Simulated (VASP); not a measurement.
# GaSe: what moves the LDA gap besides the functional, part 2 of 2

How far does the LDA gap of GaSe depend on cutoff, mesh and cell? The starting structure is a measured crystal structure from the Crystallography Open Database. Cell and atoms stay as given unless a step says otherwise.

VASP 6.6.1.

Results so far: reference 0.988 eV; cell and atoms relaxed by LDA 0.819 eV; no band path 0.988 eV.

The database entry behind the starting cell differs from later determinations by our own check (a about 0.4 % short), so it need not match the best structure at ambient conditions.

## (5) Bands with a cutoff of 500 eV

Level of this step: LDA; plane waves and PAW (Se, Ga_d) (VASP).

Against step 2 the input has ENCUT = 500.

Contents of INCAR:

```
SYSTEM = GaSe
PREC = Accurate
ENCUT = 500
EDIFF = 1E-06
NELM = 100
ISMEAR = 0
SIGMA = 0.03
LREAL = .FALSE.
ALGO = Normal
GGA = CA
NBANDS = 59
LORBIT = 11
LWAVE = .FALSE.
LCHARG = .FALSE.
KPAR = 4
```

Contents of POSCAR:

```
GaSe
1.0
    3.7420000000      0.0000000000      0.0000000000
   -1.8710000000      3.2406670610      0.0000000000
    0.0000000000      0.0000000000     15.9190000000
Se Ga
4 4
Direct
    0.6666666667      0.3333333333      0.4000000000
    0.3333333333      0.6666666667      0.9000000000
    0.6666666667      0.3333333333      0.1000000000
    0.3333333333      0.6666666667      0.6000000000
    0.6666666667      0.3333333333      0.8230000000
    0.3333333333      0.6666666667      0.3230000000
    0.6666666667      0.3333333333      0.6770000000
    0.3333333333      0.6666666667      0.1770000000
```

Contents of KPOINTS:

```
Automatic mesh
0
Gamma
6 6 2
0 0 0
```

Contents of KPOINTS_OPT:

```
Line mode
8
Line-mode
Reciprocal
  0.00000000   0.00000000   0.00000000 GAMMA
  0.50000000   0.00000000   0.00000000 M

  0.50000000   0.00000000   0.00000000 M
  0.33333333   0.33333333   0.00000000 K

  0.33333333   0.33333333   0.00000000 K
  0.00000000   0.00000000   0.00000000 GAMMA

  0.00000000   0.00000000   0.00000000 GAMMA
  0.00000000   0.00000000   0.50000000 A

  0.00000000   0.00000000   0.50000000 A
  0.50000000   0.00000000   0.50000000 L

  0.50000000   0.00000000   0.50000000 L
  0.33333333   0.33333333   0.50000000 H

  0.33333333   0.33333333   0.50000000 H
  0.00000000   0.00000000   0.50000000 A

  0.50000000   0.00000000   0.50000000 L
  0.50000000   0.00000000   0.00000000 M

  0.33333333   0.33333333   0.00000000 K
  0.33333333   0.33333333   0.50000000 H
```

The projector-augmented-wave data sets are Se and Ga_d (LDA family, release 64).

Run with:

```sh
> mpirun -np 4 vasp_std
```

The program printed:

```text
[... set-up lines as in an earlier step ...]
 entering main loop
       N       E                     dE             d eps       ncg     rms          rms(c)
DAV:   1     0.726974044572E+03    0.72697E+03   -0.31729E+04  1870   0.177E+03
DAV:   2     0.102119804445E+03   -0.62485E+03   -0.57402E+03  1724   0.527E+02
DAV:   3    -0.265456747654E+02   -0.12867E+03   -0.12367E+03  1973   0.161E+02
DAV:   4    -0.356152316445E+02   -0.90696E+01   -0.89680E+01  1994   0.442E+01
[...]
DAV:  11    -0.352356225889E+02   -0.31110E-04   -0.22490E-04  2037   0.754E-02    0.266E-02
DAV:  12    -0.352356218330E+02    0.75584E-06   -0.22878E-05  2064   0.386E-02    0.139E-02
DAV:  13    -0.352356213505E+02    0.48252E-06   -0.46849E-06  1749   0.101E-02
   1 F= -.35235621E+02 E0= -.35235621E+02  d E =-.108020E-13
 Start KPOINTS_OPT (optional k-point list driver)
k-point batch [1-14\72]
       N       E                     dE             ncg
DAV:   1     0.287474662142E+04   -0.20670E+05     1918
DAV:   2    -0.582548175711E+04   -0.87002E+04     1700
DAV:   3    -0.763059003489E+04   -0.18051E+04     1986
DAV:   4    -0.775594678235E+04   -0.12536E+03     1976
DAV:   5    -0.776021369397E+04   -0.42669E+01     2072
DAV:   6    -0.776037873464E+04   -0.16504E+00     2194
DAV:   7    -0.776038467099E+04   -0.59364E-02     2328
DAV:   8    -0.776038474201E+04   -0.71021E-04     2202
DAV:   9    -0.776038474272E+04   -0.71364E-06     1432
[...]
k-point batch [71-72\72]
       N       E                     dE             ncg
DAV:   1     0.306406057022E+05   -0.49477E+04      271
DAV:   2     0.293970577387E+05   -0.12435E+04      252
DAV:   3     0.291535735739E+05   -0.24348E+03      288
DAV:   4     0.291378656936E+05   -0.15708E+02      296
DAV:   5     0.291373910970E+05   -0.47460E+00      280
DAV:   6     0.291373686097E+05   -0.22487E-01      320
DAV:   7     0.291373675178E+05   -0.10919E-02      344
DAV:   8     0.291373675110E+05   -0.68222E-05      304
DAV:   9     0.291373675108E+05   -0.16993E-06      232
```

The job ended after 3.8 min (4 MPI ranks of Intel Xeon Platinum 8488C (Sapphire Rapids), shared host; peak memory 1.5 GiB; 15 min of CPU time).

OUTCAR, selected parts (step 5):

```text
  Total       -2.8734302     -2.8734302      0.0325317      0.0000000      0.0000000      0.0000000
  in kB      -23.8482902    -23.8482902      0.2699999      0.0000000      0.0000000      0.0000000
  external PRESSURE =     -15.8088602 kB  Pullay stress =       0.0000000 kB

 POSITION                                       TOTAL-FORCE (eV/Angst)
 -----------------------------------------------------------------------------------
      1.87100      1.08022      6.36760        -0.000000      0.000000     -0.539848
     -0.00000      2.16044     14.32710         0.000000     -0.000000     -0.539848
      1.87100      1.08022      1.59190        -0.000000      0.000000      0.539848
     -0.00000      2.16044      9.55140         0.000000     -0.000000      0.539848
      1.87100      1.08022     13.10134         0.000000      0.000000      1.225311
     -0.00000      2.16044      5.14184         0.000000      0.000000      1.225311
      1.87100      1.08022     10.77716         0.000000     -0.000000     -1.225311
     -0.00000      2.16044      2.81766        -0.000000     -0.000000     -1.225311
 -----------------------------------------------------------------------------------
    total drift:                               -0.000000      0.000000      0.000000

  FREE ENERGIE OF THE ION-ELECTRON SYSTEM (eV)
  ---------------------------------------------------
  free  energy   TOTEN  =       -35.2356213505 eV

  energy  without entropy=      -35.2356213505  energy(sigma->0) =      -35.23562135

[... 1 part as in an earlier step ...]

[... 2 further parts left out ...]
[key lines of the parts left out:]
E-fermi :   3.4503
```

With a cutoff of 500 eV the gap is 0.989 eV, +0.001 eV from the reference.

## (6) Bands with a 10×10×2 mesh

Against step 2 the input has a 10×10×2 mesh.

INCAR: that of step 5 with these lines changed.

```diff
@@ -2,3 +2,3 @@
 PREC = Accurate
-ENCUT = 500
+ENCUT = 350
 EDIFF = 1E-06
```

POSCAR is that of step 5.

Contents of KPOINTS:

```
Automatic mesh
0
Gamma
10 10 2
0 0 0
```

KPOINTS_OPT is that of step 5.

Run with:

```sh
> mpirun -np 4 vasp_std
```

The program printed:

```text
[... set-up lines as in an earlier step ...]
 entering main loop
       N       E                     dE             d eps       ncg     rms          rms(c)
DAV:   1     0.620737824352E+03    0.62074E+03   -0.26091E+04  3744   0.143E+03
DAV:   2     0.761960238549E+02   -0.54454E+03   -0.50120E+03  3480   0.436E+02
DAV:   3    -0.292860225992E+02   -0.10548E+03   -0.10219E+03  4061   0.138E+02
DAV:   4    -0.357399154000E+02   -0.64539E+01   -0.63983E+01  3981   0.370E+01
[...]
DAV:  11    -0.352634182128E+02   -0.31522E-04   -0.21466E-04  3920   0.742E-02    0.264E-02
DAV:  12    -0.352634170885E+02    0.11243E-05   -0.26409E-05  4106   0.426E-02    0.148E-02
DAV:  13    -0.352634167287E+02    0.35975E-06   -0.59053E-06  3776   0.101E-02
   1 F= -.35263417E+02 E0= -.35263417E+02  d E =-.495542E-15
 Start KPOINTS_OPT (optional k-point list driver)
k-point batch [1-28\72]
       N       E                     dE             ncg
DAV:   1     0.288961895892E+04   -0.30369E+05     3845
DAV:   2    -0.123007265926E+05   -0.15190E+05     3464
DAV:   3    -0.152276682294E+05   -0.29269E+04     4061
DAV:   4    -0.154063745007E+05   -0.17871E+03     3911
DAV:   5    -0.154122287882E+05   -0.58543E+01     4128
DAV:   6    -0.154125100766E+05   -0.28129E+00     4607
DAV:   7    -0.154125163286E+05   -0.62520E-02     4512
DAV:   8    -0.154125163870E+05   -0.58407E-04     4482
DAV:   9    -0.154125163879E+05   -0.86969E-06     2832
[...]
k-point batch [57-72\72]
       N       E                     dE             ncg
DAV:   1     0.190559229749E+05   -0.32423E+05     2153
DAV:   2     0.104021616298E+05   -0.86538E+04     1992
DAV:   3     0.875693210583E+04   -0.16452E+04     2280
DAV:   4     0.865932944485E+04   -0.97603E+02     2301
DAV:   5     0.865624123496E+04   -0.30882E+01     2256
DAV:   6     0.865608104061E+04   -0.16019E+00     2650
DAV:   7     0.865607703135E+04   -0.40093E-02     2493
DAV:   8     0.865607699846E+04   -0.32894E-04     2623
DAV:   9     0.865607699789E+04   -0.56680E-06     1565
```

Elapsed: 2.6 min, on 4 MPI ranks; peak memory 1.4 GiB.

OUTCAR, selected parts (step 6):

```text
  Total       -3.1451783     -3.1451783     -0.0857053      0.0000000      0.0000000      0.0000000
  in kB      -26.1036880    -26.1036880     -0.7113191      0.0000000      0.0000000      0.0000000
  external PRESSURE =     -17.6395651 kB  Pullay stress =       0.0000000 kB

 POSITION                                       TOTAL-FORCE (eV/Angst)
 -----------------------------------------------------------------------------------
      1.87100      1.08022      6.36760        -0.000000      0.000000     -0.536993
     -0.00000      2.16044     14.32710         0.000000     -0.000000     -0.536993
      1.87100      1.08022      1.59190        -0.000000      0.000000      0.536993
     -0.00000      2.16044      9.55140         0.000000     -0.000000      0.536993
      1.87100      1.08022     13.10134         0.000000     -0.000000      1.223138
     -0.00000      2.16044      5.14184         0.000000      0.000000      1.223138
      1.87100      1.08022     10.77716        -0.000000     -0.000000     -1.223138
     -0.00000      2.16044      2.81766        -0.000000      0.000000     -1.223138
 -----------------------------------------------------------------------------------
    total drift:                               -0.000000      0.000000      0.000000

  FREE ENERGIE OF THE ION-ELECTRON SYSTEM (eV)
  ---------------------------------------------------
  free  energy   TOTEN  =       -35.2634167287 eV

  energy  without entropy=      -35.2634167287  energy(sigma->0) =      -35.26341673

[... 1 part as in an earlier step ...]

[... 2 further parts left out ...]
[key lines of the parts left out:]
E-fermi :   3.4539
```

With a 10×10×2 mesh the gap is 0.989 eV, +0.001 eV from the reference.

## (7) The runs compared

```tsv
run	gap (eV)	change (eV)	core minutes
reference	0.988	-	6.87
cell and atoms relaxed by LDA	0.819	-0.169	7.13
no band path	0.988	0.0	1.87
a cutoff of 500 eV	0.989	0.001	15.3
a 10×10×2 mesh	0.989	0.001	10.3
```

Core minutes are wall time times ranks of the run shown, on a shared host.

## (8) Outcome

| Property | Result |
| --- | --- |
| reference gap | 0.988 eV |
| gap with cell and atoms relaxed by LDA | 0.819 eV |
| gap with no band path | 0.988 eV |
| gap with a cutoff of 500 eV | 0.989 eV |
| gap with a 10×10×2 mesh | 0.989 eV |

Among the runs that read a gap along the path, the one with cell and atoms relaxed by LDA moves it most, by -0.169 eV. On finer settings it changes by +0.001 eV with a cutoff of 500 eV and +0.001 eV with a 10×10×2 mesh, not denser along every axis. The functional's own error isn't tested here. Further runs on this material are not shown.

[Lines on the potential files, build, host, timing and source positions are cut from VASP's logs without a mark.]

[Logs are printed without paths, hosts, clocks, repeated set-up lines and the standing remarks that a program may print on its own settings, such as how far it seeks lower states.]

[Hosts, paths, dates, database ids (printed as entryN), source tags and the programs' standing remarks are cut or masked in the printed files.]
